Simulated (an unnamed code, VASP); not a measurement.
# Cross-check of ZrO2 between VASP and the unnamed code, part 2 of 3

Aim: how closely do two programs agree when they are given the same cell, functional and k mesh?

VASP 6.6.1 and the unnamed code.

So far. Step 2 (VASP: band structure, LDA, spin-orbit coupling): The run ends at a pressure of -7.42 GPa, with forces up to 0.051 eV/Å.

### 3. The unnamed code: band structure, LDA, spin-orbit coupling

Level of this step: the unnamed code beside VASP: Kohn-Sham DFT, plane waves, LDA, spin-orbit coupling (unnamed code).

The unnamed code runs on its fully relativistic PAW (standard-fr) files.

The same cell, functional (in two slightly different forms), mesh and smearing now go to the unnamed code, which takes its cutoff from its data sets.

Input file input.yaml:

```yaml
crystal:
  lattice:
    - [3.5961, 0.0, 0.0]
    - [0.0, 3.5961, 0.0]
    - [0.0, 0.0, 5.177]
  atoms:
    - { symbol: Zr, position: [0.5, 0.5, 0.5] }
    - { symbol: Zr, position: [0.0, 0.0, 0.0] }
    - { symbol: O, position: [0.5, 0.0, 0.797] }
    - { symbol: O, position: [0.5, 0.0, 0.297] }
    - { symbol: O, position: [0.0, 0.5, 0.703] }
    - { symbol: O, position: [0.0, 0.5, 0.203] }
hamiltonian:
  xc: lda
  pseudopotentials: { kind: paw_fr }
magnetization:
  noncollinear: true
  spin_orbit: true
kpoints:
  mp_grid: { grid: [6, 6, 4] }
  band_path:
    path:
      - [0.0, 0.0, 0.0]
      - [0.0, 0.14286, 0.0]
      - [0.0, 0.28571, 0.0]
      - [0.0, 0.5, 0.0]
      - [0.07143, 0.5, 0.0]
      - [0.28571, 0.5, 0.0]
      - [0.42857, 0.5, 0.0]
      - [0.42857, 0.42857, 0.0]
      - [0.28571, 0.28571, 0.0]
      - [0.21429, 0.21429, 0.0]
      - [0.07143, 0.07143, 0.0]
      - [0.0, 0.0, 0.0]
      - [0.0, 0.0, 0.14286]
      - [0.0, 0.0, 0.35714]
      - [0.0, 0.0, 0.5]
      - [0.0, 0.14286, 0.5]
      - [0.0, 0.28571, 0.5]
      - [0.0, 0.5, 0.5]
      - [0.07143, 0.5, 0.5]
      - [0.28571, 0.5, 0.5]
      - [0.42857, 0.5, 0.5]
      - [0.5, 0.5, 0.5]
      - [0.28571, 0.28571, 0.5]
      - [0.14286, 0.14286, 0.5]
      - [0.0, 0.5, 0.0]
      - [0.0, 0.5, 0.14286]
      - [0.0, 0.5, 0.35714]
      - [0.0, 0.5, 0.5]
      - [0.5, 0.5, 0.14286]
      - [0.5, 0.5, 0.28571]
      - [0.5, 0.5, 0.5]
    npoints: 1
scf:
  occupations: { method: gaussian, width: 0.03 }
  n_extra_bands: 18
output:
  forces: true
  stress: true
  eigenvalues: true
```

On the command line:

```console
$ dft run input.yaml --threads 4 --pin off --max-ram 9216MiB --backend cpu --events-out ev --progress --plain --runs-dir out
```

Numbers of over 12 decimals in the logs are rounded to 6 here.

Output:

```text
scf.n_extra_bands = 18 over 48 filled bands (N_el = 48.0): the run solves 66 bands
Engine: dft, aarch64-unknown-linux-gnu
Pseudopotentials: kind: paw_fr
Pseudopotential: Zr, paw_fr, valence charge 12, recommended cutoff 420 eV (normal), Zr.paw#standard-fr
Pseudopotential: O, paw_fr, valence charge 6, recommended cutoff 420 eV (normal), O.paw#standard-fr
Functional definition: SPW92
  exchange = slater_x
  correlation = pw_c
non-collinear run that drives no moment, with spin-orbit: no starting moment large enough to seed its density (crystal.atoms[].spin), no starting occupations that ask for one, no magnetisation constraint and no magnetic field, so the semilocal B_xc is pinned to zero
Crystal: 6 atoms, lattice volume = 66.949 Å³
Basis set: ecut = 420 eV, 1297 PW (Γ)
Bands: 66, of which v1, the nominal top of the filled ones, is band 48 counted from 1 (47 counted from 0)
Symmetry: 16 space group operations + 16 with time reversal
Magnetic group: BNS 137.508 (UNI 1168), of the structure as read, at distance tolerance 4.1e-5 Å
k-points: 30 of 144
Projection manifold: j_resolved (fully-relativistic pseudo-atomic orbitals)
Non-local potential: Zr, projectors of the file, l = 0: 3, l = 1: 4, l = 2: 4, l = 3: 4
Non-local potential: O, projectors of the file, l = 0: 2, l = 1: 4, l = 2: 2
PAW form: soft (Blöchl's): semilocal exchange-correlation on the pseudo side does not see the compensation charge
PAW frozen core: Zr, regenerated for the run's functional, and the local potential with it (the file was generated under x = pbe(κ = 0.804, μ = 0.219515), c = pbe(β = 0.066725))
PAW frozen core: O, regenerated for the run's functional, and the local potential with it (the file was generated under x = pbe(κ = 0.804, μ = 0.219515), c = pbe(β = 0.066725))
PAW one-centre angular grid: Zr, 590 points (default); XC on 64 Gauss nodes
PAW one-centre angular grid: O, 110 points (default); XC on 64 Gauss nodes
Initial density: superposition of atomic densities (chi_scale 0.1, normalization cell, long waves kept (reshape's long-wave potential 0.00 eV rms))
Initial wavefunctions: pseudopotential atomic-orbital guess
Functional: x = slater, c = lda
SCF iter   1: F=—  HF=-10389.148502 eV  |F-HF|=—  |Δ(HF+E_count)|=         —  Δρ=5.34e-2  dr2=1.61e0  dr2_m=0.00e0 (ungated)  ethr=3.10e-3  |M|=0.00e0 ∫|m|=0.00e0 μB  |m|>n=0.0e0 m-floor=0.0e0 τ_xc=0.0e0  β_m=0.30  ⟨swp⟩=5.9  Hψ=4593  notcnv=0
preconditioner: auto → Resta (q_TF=auto, 2.581 Å⁻¹)  ε∞=3.9  [insulator: Δε(μ)=4.040 eV  Ē_g=17.600 eV  σ=0.030 eV  W_gap=1.00  n_scr=20 (ndim 8)  ℏωp=30.1 eV  f_vac=0.000  D(μ)=0.00/eV (n_scr^D=0)  ε∞_Penn≈3.9]
spin=Noncollinear: Resta preconditioning applied to the charge; magnetization (m_x, m_y, m_z) channels mix plain (no charge-response kernel on spin).
SCF iter   2: F=—  HF=-10388.960866 eV  |F-HF|=—  |Δ(HF+E_count)|=   1.88e-1  Δρ=3.90e-2  dr2=7.86e-1  dr2_m=0.00e0 (ungated)  ethr=3.10e-3  |M|=0.00e0 ∫|m|=0.00e0 μB  |m|>n=0.0e0 m-floor=0.0e0 τ_xc=0.0e0  β_m=0.60  ⟨swp⟩=1.7  Hψ=1180  notcnv=0  defer=96
SCF iter   3: F=—  HF=-10388.811314 eV  |F-HF|=—  |Δ(HF+E_count)|=   1.50e-1  Δρ=1.12e-2  dr2=1.07e-1  dr2_m=0.00e0 (ungated)  ethr=1.64e-3  |M|=0.00e0 ∫|m|=0.00e0 μB  |m|>n=0.0e0 m-floor=0.0e0 τ_xc=0.0e0  β_m=0.58  ⟨swp⟩=2.9  Hψ=1651  notcnv=0  defer=292
SCF iter   4: F=—  HF=-10388.790328 eV  |F-HF|=—  |Δ(HF+E_count)|=   2.10e-2  Δρ=3.29e-3  dr2=6.07e-3  dr2_m=0.00e0 (ungated)  ethr=2.23e-4  |M|=0.00e0 ∫|m|=0.00e0 μB  |m|>n=0.0e0 m-floor=0.0e0 τ_xc=0.0e0  β_m=0.79  ⟨swp⟩=2.0  Hψ=1414  notcnv=0  defer=292
SCF iter   5: F=—  HF=-10388.790516 eV  |F-HF|=—  |Δ(HF+E_count)|=   1.89e-4  Δρ=5.43e-4  dr2=1.66e-4  dr2_m=0.00e0 (ungated)  ethr=1.26e-5  |M|=0.00e0 ∫|m|=0.00e0 μB  |m|>n=0.0e0 m-floor=0.0e0 τ_xc=0.0e0  β_m=0.89  ⟨swp⟩=2.0  Hψ=1536  notcnv=0  defer=292
SCF iter   6: F=—  HF=-10388.790585 eV  |F-HF|=—  |Δ(HF+E_count)|=   6.84e-5  Δρ=1.19e-4  dr2=8.22e-6  dr2_m=0.00e0 (ungated)  ethr=3.45e-7  |M|=0.00e0 ∫|m|=0.00e0 μB  |m|>n=0.0e0 m-floor=0.0e0 τ_xc=0.0e0  β_m=0.95  ⟨swp⟩=2.5  Hψ=1180  notcnv=0  defer=292
SCF iter   7: F=—  HF=-10388.790587 eV  |F-HF|=—  |Δ(HF+E_count)|=   2.02e-6  Δρ=1.38e-5  dr2=8.01e-8  dr2_m=0.00e0 (ungated)  ethr=2.08e-10  |M|=0.00e0 ∫|m|=0.00e0 μB  |m|>n=0.0e0 m-floor=0.0e0 τ_xc=0.0e0  β_m=0.97  ⟨swp⟩=8.9  Hψ=5159  notcnv=0
SCF iter   8: F=-10388.790587 eV  HF=-10388.790587 eV  |F-HF|=5.68e-10  |Δ(HF+E_count)|=   6.90e-8  Δρ=1.20e-6  dr2=4.90e-10  dr2_m=0.00e0 (ungated)  ethr=1.67e-10  |M|=0.00e0 ∫|m|=0.00e0 μB  |m|>n=0.0e0 m-floor=0.0e0 τ_xc=0.0e0  ⟨swp⟩=2.0  Hψ=2863  notcnv=0
SCF 1 converged in 8 iterations: F = -10388.790587 eV  dr2 = 4.90e-10
  greatest PAW one-centre occupation: 0.997 electrons in one spin orbital (limit 2), on the Zr atom at site 1 (counted from 0), in its partial waves of l = 0
NSCF: frozen V_eff on 31 k-points
SCF converged after 8 iterations
Magnetization: |M| = 0.0000 μB,  M = (+0.0000, +0.0000, +0.0000) μB
Absolute magnetization: 0.0000 μB (∫|m|)
  site 0: m = (+0.0000, +0.0000, +0.0000) μB, |m| = 0.0000 μB  (R = 0.86 Å)
  site 1: m = (+0.0000, +0.0000, +0.0000) μB, |m| = 0.0000 μB  (R = 0.86 Å)
  site 2: m = (+0.0000, +0.0000, +0.0000) μB, |m| = 0.0000 μB  (R = 0.86 Å)
  site 3: m = (+0.0000, +0.0000, +0.0000) μB, |m| = 0.0000 μB  (R = 0.86 Å)
  site 4: m = (+0.0000, +0.0000, +0.0000) μB, |m| = 0.0000 μB  (R = 0.86 Å)
  site 5: m = (+0.0000, +0.0000, +0.0000) μB, |m| = 0.0000 μB  (R = 0.86 Å)
Free energy (F): -10388.790587 eV
Harris-Foulkes:  -10388.790587 eV  (|F-HF|=5.68e-10)
Internal energy: -10388.790587 eV  (E = F + TS)
E sigma→0 (E₀):  -10388.790587 eV
Fermi energy:    12.902574 eV
--- Per-component energies (eV) ---
  E_band       = -149.893654
  E_kinetic    = 1370.023938
  E_local      = -2333.535912  (includes V_loc(G=0)·N_el)
  E_nonlocal   = 359.031110
  E_hartree    = 762.753974
  E_xc         = -615.332060
  E_vxc        = -759.830870  (∫ρ·V_xc dr)
  E_paw        = -6286.002843  (= ΣΔE_a)
  E_vpaw       = -311.099843  (= ΣTr[D̂ρ^β])
  E_aug_tail   = 0.010265  (compensation charges beyond the density's cutoff)
  E_ewald      = -3646.870405
  E_core_change = 1.131346  (= ΣΔE_core)
  E_smearing   = -0.000000  (= −TS)
  E_closure    = -0.000000  (closes the sum)
  Σ components = -10388.790587   (vs F -10388.790587, Δ=0.00e0)
--- Forces (eV/Å), atoms counted from 1 ---
  atom   1  Zr     0.00000000     0.00000000     0.00000000
  atom   2  Zr     0.00000000     0.00000000     0.00000000
  atom   3  O      0.00000000     0.00000000     0.07930808
  atom   4  O      0.00000000     0.00000000     0.07930808
  atom   5  O      0.00000000     0.00000000    -0.07930808
  atom   6  O      0.00000000     0.00000000    -0.07930808
  max |Σ_I F_I| component: 0.00e0 eV/Å
--- Stress (GPa, compression-positive) ---
       -7.874390       0.000000       0.000000
        0.000000      -7.874390       0.000000
        0.000000       0.000000      -6.881076
  P = ⅓ Tr σ = -7.5433 GPa (-75.433 kbar)
--- Band table (eV; the first three rows and the last of 30) ---
  k-point 0: bands = [... 44 lower, 10.8345, 10.8345, 10.8505, 10.8505, 14.8628, 14.8628, 15.3503, 15.3503, ... 14 higher]
  k-point 1: bands = [... 44 lower, 10.8641, 10.8641, 10.8784, 10.8784, 15.0234, 15.0234, 15.5924, 15.5924, ... 14 higher]
  k-point 2: bands = [... 44 lower, 10.9174, 10.9174, 10.9174, 10.9174, 15.4443, 15.4443, 15.4443, 15.4443, ... 14 higher]
  k-point 29: bands = [... 44 lower, 10.9122, 10.9122, 10.9122, 10.9122, 16.0444, 16.0444, 16.0444, 16.0444, ... 14 higher]
```

Elapsed: 13 s, on 4 threads of Arm Neoverse V2, shared host; peak memory 0.71 GiB; 47 s of CPU time.

In the SCF lines HF is the Harris–Foulkes energy and dr2 the Hartree energy of the density residual, in eV; the loop may stop once dr2 is under the threshold and the program's other checks hold. Hψ counts applications of the Hamiltonian.

### 4. Differences

Known differences besides the PAW data sets themselves: spin-orbit coupling enters by fully relativistic files in the unnamed code and inside the spheres in VASP; the two LDA forms differ slightly; the cutoff is 420 eV in the unnamed code and 460 eV in VASP; the unnamed code makes its cores anew for this functional, VASP keeps those of its LDA data sets. Total energies have different zeros and are not compared.

Compared:

| quantity | unnamed code | VASP | difference |
| --- | --- | --- | --- |
| pressure (GPa) | -7.54 | -7.42 | -0.12 |
| gap over the path points (eV) | 3.905 | 3.883 | +0.022 |

Forces (eV/Å; atoms numbered as in POSCAR):

| atom | unnamed code x, y, z | VASP x, y, z |
| --- | --- | --- |
| Zr1 | 0.000, 0.000, 0.000 | 0.000, 0.000, 0.000 |
| Zr2 | 0.000, 0.000, 0.000 | 0.000, 0.000, 0.000 |
| O3 | 0.000, 0.000, 0.079 | 0.000, 0.000, 0.051 |
| O4 | 0.000, 0.000, 0.079 | 0.000, 0.000, 0.051 |
| O5 | 0.000, 0.000, -0.079 | 0.000, 0.000, -0.051 |
| O6 | 0.000, 0.000, -0.079 | 0.000, 0.000, -0.051 |

Levels at points of the path, from each program's valence-band top (eV; 8 filled, then empty):

| k (reciprocal lattice) | unnamed code | VASP |
| --- | --- | --- |
| 0.000 0.000 0.000 | -0.57 -0.57 -0.15 -0.15 -0.12 -0.12 -0.11 -0.11 3.90 3.90 4.39 4.39 5.04 5.04 | -0.58 -0.58 -0.16 -0.16 -0.13 -0.13 -0.11 -0.11 3.88 3.88 4.38 4.38 5.02 5.02 |
| 0.000 0.143 0.000 | -0.66 -0.66 -0.52 -0.52 -0.19 -0.19 -0.07 -0.07 4.26 4.26 4.53 4.53 4.94 4.94 | -0.66 -0.66 -0.53 -0.53 -0.20 -0.20 -0.07 -0.07 4.24 4.24 4.52 4.52 4.92 4.92 |
| 0.000 0.286 0.000 | -1.28 -1.28 -0.75 -0.75 -0.24 -0.24 -0.02 -0.02 4.56 4.56 4.66 4.66 4.86 4.86 | -1.28 -1.28 -0.76 -0.76 -0.24 -0.24 -0.02 -0.02 4.55 4.55 4.64 4.64 4.84 4.84 |
| 0.000 0.500 0.000 | -1.46 -1.46 -1.46 -1.46 -0.12 -0.12 -0.12 -0.12 4.33 4.33 4.33 4.33 5.30 5.30 | -1.47 -1.47 -1.47 -1.47 -0.12 -0.12 -0.12 -0.12 4.31 4.31 4.31 4.31 5.29 5.29 |
| 0.071 0.500 0.000 | -1.38 -1.38 -1.35 -1.35 -0.14 -0.14 -0.13 -0.13 4.39 4.39 4.39 4.39 5.27 5.27 | -1.38 -1.38 -1.36 -1.36 -0.14 -0.14 -0.13 -0.13 4.37 4.37 4.37 4.37 5.26 5.26 |
| 0.286 0.500 0.000 | -0.62 -0.62 -0.60 -0.60 -0.41 -0.41 -0.39 -0.39 4.87 4.87 4.87 4.87 5.07 5.07 | -0.63 -0.63 -0.61 -0.61 -0.41 -0.41 -0.39 -0.39 4.85 4.85 4.85 4.85 5.06 5.06 |
| 0.429 0.500 0.000 | -0.79 -0.79 -0.76 -0.76 -0.34 -0.34 -0.34 -0.34 5.00 5.00 5.01 5.01 5.18 5.18 | -0.79 -0.79 -0.77 -0.77 -0.35 -0.35 -0.35 -0.35 4.99 4.99 5.00 5.00 5.17 5.17 |
| 0.429 0.429 0.000 | -0.90 -0.90 -0.61 -0.61 -0.47 -0.47 -0.29 -0.29 4.94 4.94 5.01 5.01 5.18 5.18 | -0.90 -0.90 -0.61 -0.61 -0.47 -0.47 -0.29 -0.29 4.93 4.93 5.00 5.00 5.16 5.16 |
| 0.286 0.286 0.000 | -0.98 -0.98 -0.29 -0.29 -0.23 -0.23 -0.07 -0.07 4.76 4.76 4.97 4.97 5.10 5.10 | -0.99 -0.99 -0.29 -0.29 -0.23 -0.23 -0.07 -0.07 4.75 4.75 4.96 4.96 5.08 5.08 |
| 0.214 0.214 0.000 | -0.98 -0.98 -0.28 -0.28 -0.17 -0.17 0.00 0.00 4.68 4.68 4.91 4.91 4.97 4.97 | -0.99 -0.99 -0.28 -0.28 -0.17 -0.17 0.00 0.00 4.67 4.67 4.89 4.89 4.96 4.96 |

The forces differ by 13 meV/Å r.m.s., which is 55.1 % of the r.m.s. force of 0.02 eV/Å (both taken over all components). Among the levels compared (up to four filled and three empty ones at each point), filled levels agree within 8 meV and empty ones within 22 meV. The unnamed code's pressure holds a Pulay correction of 1.01 GPa; VASP's holds none.

### 5. Further runs

The difference is large enough to ask for its cause, so further runs change the set-up of one program at a time, as the table lists.

| run | r.m.s. force difference (meV/Å) |
| --- | --- |
| as above | 13 |
| cores kept as stored, as VASP does, whose cores stay as stored | 12 |
| unnamed code's larger PAW set (cutoff 900 eV) | 13 |

Wall times of the further runs, in the table's order: the unnamed code 12 s and the unnamed code 42 s, on 4 threads of Arm Neoverse V2, shared host.

### 6. VASP: band structure, r2SCAN, spin-orbit coupling

The same path points are solved in both programs, so levels can be compared one by one.

Input file INCAR:

```
SYSTEM = ZrO2
PREC = Accurate
ENCUT = 460
EDIFF = 1E-06
NELM = 100
ISMEAR = 0
SIGMA = 0.03
LREAL = .FALSE.
ALGO = Normal
METAGGA = R2SCAN
LASPH = .TRUE.
LNONCOLLINEAR = .TRUE.
MAGMOM = 0 0 0 0 0 0 0 0 0 0 0 0 0 0 0 0 0 0
NBANDS = 60
GGA_COMPAT = .FALSE.
LSORBIT = .TRUE.
LMAXMIX = 4
LORBIT = 11
LWAVE = .FALSE.
LCHARG = .FALSE.
KPAR = 4
```

Input file POSCAR:

```
ZrO2
1.0
    3.5961000000      0.0000000000      0.0000000000
    0.0000000000      3.5961000000      0.0000000000
    0.0000000000      0.0000000000      5.1770000000
Zr O
2 4
Direct
    0.5000000000      0.5000000000      0.5000000000
    0.0000000000      0.0000000000      0.0000000000
    0.5000000000      0.0000000000      0.7970000000
    0.5000000000      0.0000000000      0.2970000000
    0.0000000000      0.5000000000      0.7030000000
    0.0000000000      0.5000000000      0.2030000000
```

Input file KPOINTS:

```
Automatic mesh
0
Gamma
6 6 4
0 0 0
```

Input file KPOINTS_OPT:

```
Line mode
8
Line-mode
Reciprocal
  0.00000000   0.00000000   0.00000000 GAMMA
  0.00000000   0.50000000   0.00000000 X

  0.00000000   0.50000000   0.00000000 X
  0.50000000   0.50000000   0.00000000 M

  0.50000000   0.50000000   0.00000000 M
  0.00000000   0.00000000   0.00000000 GAMMA

  0.00000000   0.00000000   0.00000000 GAMMA
  0.00000000   0.00000000   0.50000000 Z

  0.00000000   0.00000000   0.50000000 Z
  0.00000000   0.50000000   0.50000000 R

  0.00000000   0.50000000   0.50000000 R
  0.50000000   0.50000000   0.50000000 A

  0.50000000   0.50000000   0.50000000 A
  0.00000000   0.00000000   0.50000000 Z

  0.00000000   0.50000000   0.00000000 X
  0.00000000   0.50000000   0.50000000 R

  0.50000000   0.50000000   0.00000000 M
  0.50000000   0.50000000   0.50000000 A
```

Potentials, in the order of the species: Zr_sv and O (PBE family, release 64).

On the command line:

```console
$ mpirun -np 4 vasp_ncl
```

Output:

```text
[banner, memory and clock lines left out]
running    4 mpi-ranks, on    1 nodes
[...]
|                                                                             |
|               ----> ADVICE to this user running VASP <----                  |
|                                                                             |
|     You enforced a specific xc type in the INCAR file but a different       |
|     [... a line on the potential file left out ...]
|     I HOPE YOU KNOW WHAT YOU ARE DOING!                                     |
|                                                                             |

 LDA part: xc-table for (None), standard interpolation
 POSCAR, INCAR and KPOINTS ok, starting setup
[...]
entering main loop
       N       E                     dE             d eps       ncg     rms          rms(c)
DAV:   1     0.395665114895E+03    0.39567E+03   -0.26060E+04  3600   0.153E+03
DAV:   2    -0.841165291492E+02   -0.47978E+03   -0.46145E+03  4336   0.450E+02
[...]
1 F= -.92022652E+02 E0= -.92022652E+02  d E =-.524859E-24  mag=    -0.0000     0.0000     0.0000
 Start KPOINTS_OPT (optional k-point list driver)
k-point batch [1-30\72]
       N       E                     dE             ncg
DAV:   1     0.283563372577E+04   -0.20589E+05     3600
DAV:   2    -0.109660651206E+05   -0.13802E+05     4088
DAV:   3    -0.121746555311E+05   -0.12086E+04     5280
DAV:   4    -0.122471671586E+05   -0.72512E+02     5248
DAV:   5    -0.122511004670E+05   -0.39333E+01     4972
DAV:   6    -0.122511542982E+05   -0.53831E-01     5088
DAV:   7    -0.122511558590E+05   -0.15608E-02     4992
DAV:   8    -0.122511558936E+05   -0.34603E-04     4304
DAV:   9    -0.122511558945E+05   -0.92672E-06     2928
[...]
k-point batch [61-72\72]
       N       E                     dE             ncg
DAV:   1     0.250187190549E+05   -0.18581E+05     1440
DAV:   2     0.195484136401E+05   -0.54703E+04     1632
DAV:   3     0.190402400809E+05   -0.50817E+03     2100
DAV:   4     0.190126162943E+05   -0.27624E+02     2104
DAV:   5     0.190109837761E+05   -0.16325E+01     2008
DAV:   6     0.190109593218E+05   -0.24454E-01     2100
DAV:   7     0.190109586914E+05   -0.63033E-03     1992
DAV:   8     0.190109586745E+05   -0.16888E-04     1684
DAV:   9     0.190109586741E+05   -0.43922E-06     1144
```

From OUTCAR (step 6):

```text
  Total        0.3876904      0.3876904      0.7940982      0.0000000      0.0000000     -0.0000000
  in kB        9.2779919      9.2779919     19.0039173      0.0000000      0.0000000     -0.0000000
  external PRESSURE =      12.5199670 kB  Pullay stress =       0.0000000 kB

 POSITION                                       TOTAL-FORCE (eV/Angst)
 -----------------------------------------------------------------------------------
      1.79805      1.79805      2.58850         0.000000      0.000000      0.000000
      0.00000      0.00000      0.00000         0.000000     -0.000000      0.000000
      1.79805      0.00000      4.12607         0.000000      0.000000      0.043188
      1.79805      0.00000      1.53757         0.000000      0.000000      0.043188
      0.00000      1.79805      3.63943         0.000000      0.000000     -0.043188
      0.00000      1.79805      1.05093         0.000000     -0.000000     -0.043188
 -----------------------------------------------------------------------------------
    total drift:                                0.000000      0.000000      0.000000

  FREE ENERGIE OF THE ION-ELECTRON SYSTEM (eV)
  ---------------------------------------------------
  free  energy   TOTEN  =       -92.0226519267 eV

  energy  without entropy=      -92.0226519267  energy(sigma->0) =      -92.02265193

 magnetization (x)
# of ion       s       p       d       tot
------------------------------------------
    1        0.000   0.000   0.000   0.000
    2        0.000   0.000   0.000   0.000
    3        0.000   0.000   0.000   0.000
    4        0.000   0.000   0.000   0.000
    5        0.000   0.000   0.000   0.000
    6        0.000   0.000   0.000   0.000
--------------------------------------------------
tot          0.000   0.000   0.000   0.000

 magnetization (y)
# of ion       s       p       d       tot
------------------------------------------
    1        0.000   0.000   0.000   0.000
    2        0.000   0.000   0.000   0.000
    3       -0.000   0.000   0.000  -0.000
    4        0.000   0.000   0.000   0.000
    5       -0.000   0.000   0.000  -0.000
    6        0.000   0.000   0.000   0.000
--------------------------------------------------
tot         -0.000   0.000   0.000   0.000

 magnetization (z)
# of ion       s       p       d       tot
------------------------------------------
    1       -0.000  -0.000   0.000  -0.000
    2        0.000  -0.000   0.000   0.000
    3       -0.000  -0.000   0.000  -0.000
    4       -0.000  -0.000   0.000  -0.000
    5       -0.000  -0.000   0.000  -0.000
    6       -0.000   0.000   0.000  -0.000
--------------------------------------------------
tot         -0.000  -0.000   0.000  -0.000

[... 2 parts as in an earlier step ...]

[... 1 further part left out ...]
[key lines of the parts left out:]
E-fermi :   6.3299
```

The run ends at a pressure of 1.25 GPa, with forces up to 0.043 eV/Å.

[end of part 2 of 3]

[Lines on the potential files, build, host, timing and source positions are cut from VASP's logs without a mark.]

[Logs are printed without paths, hosts, clocks, repeated set-up lines and the standing remarks that a program may print on its own settings, such as how far it seeks lower states.]

[Hosts, paths, dates, database ids (printed as entryN), source tags and the programs' standing remarks are cut or masked in the printed files.]
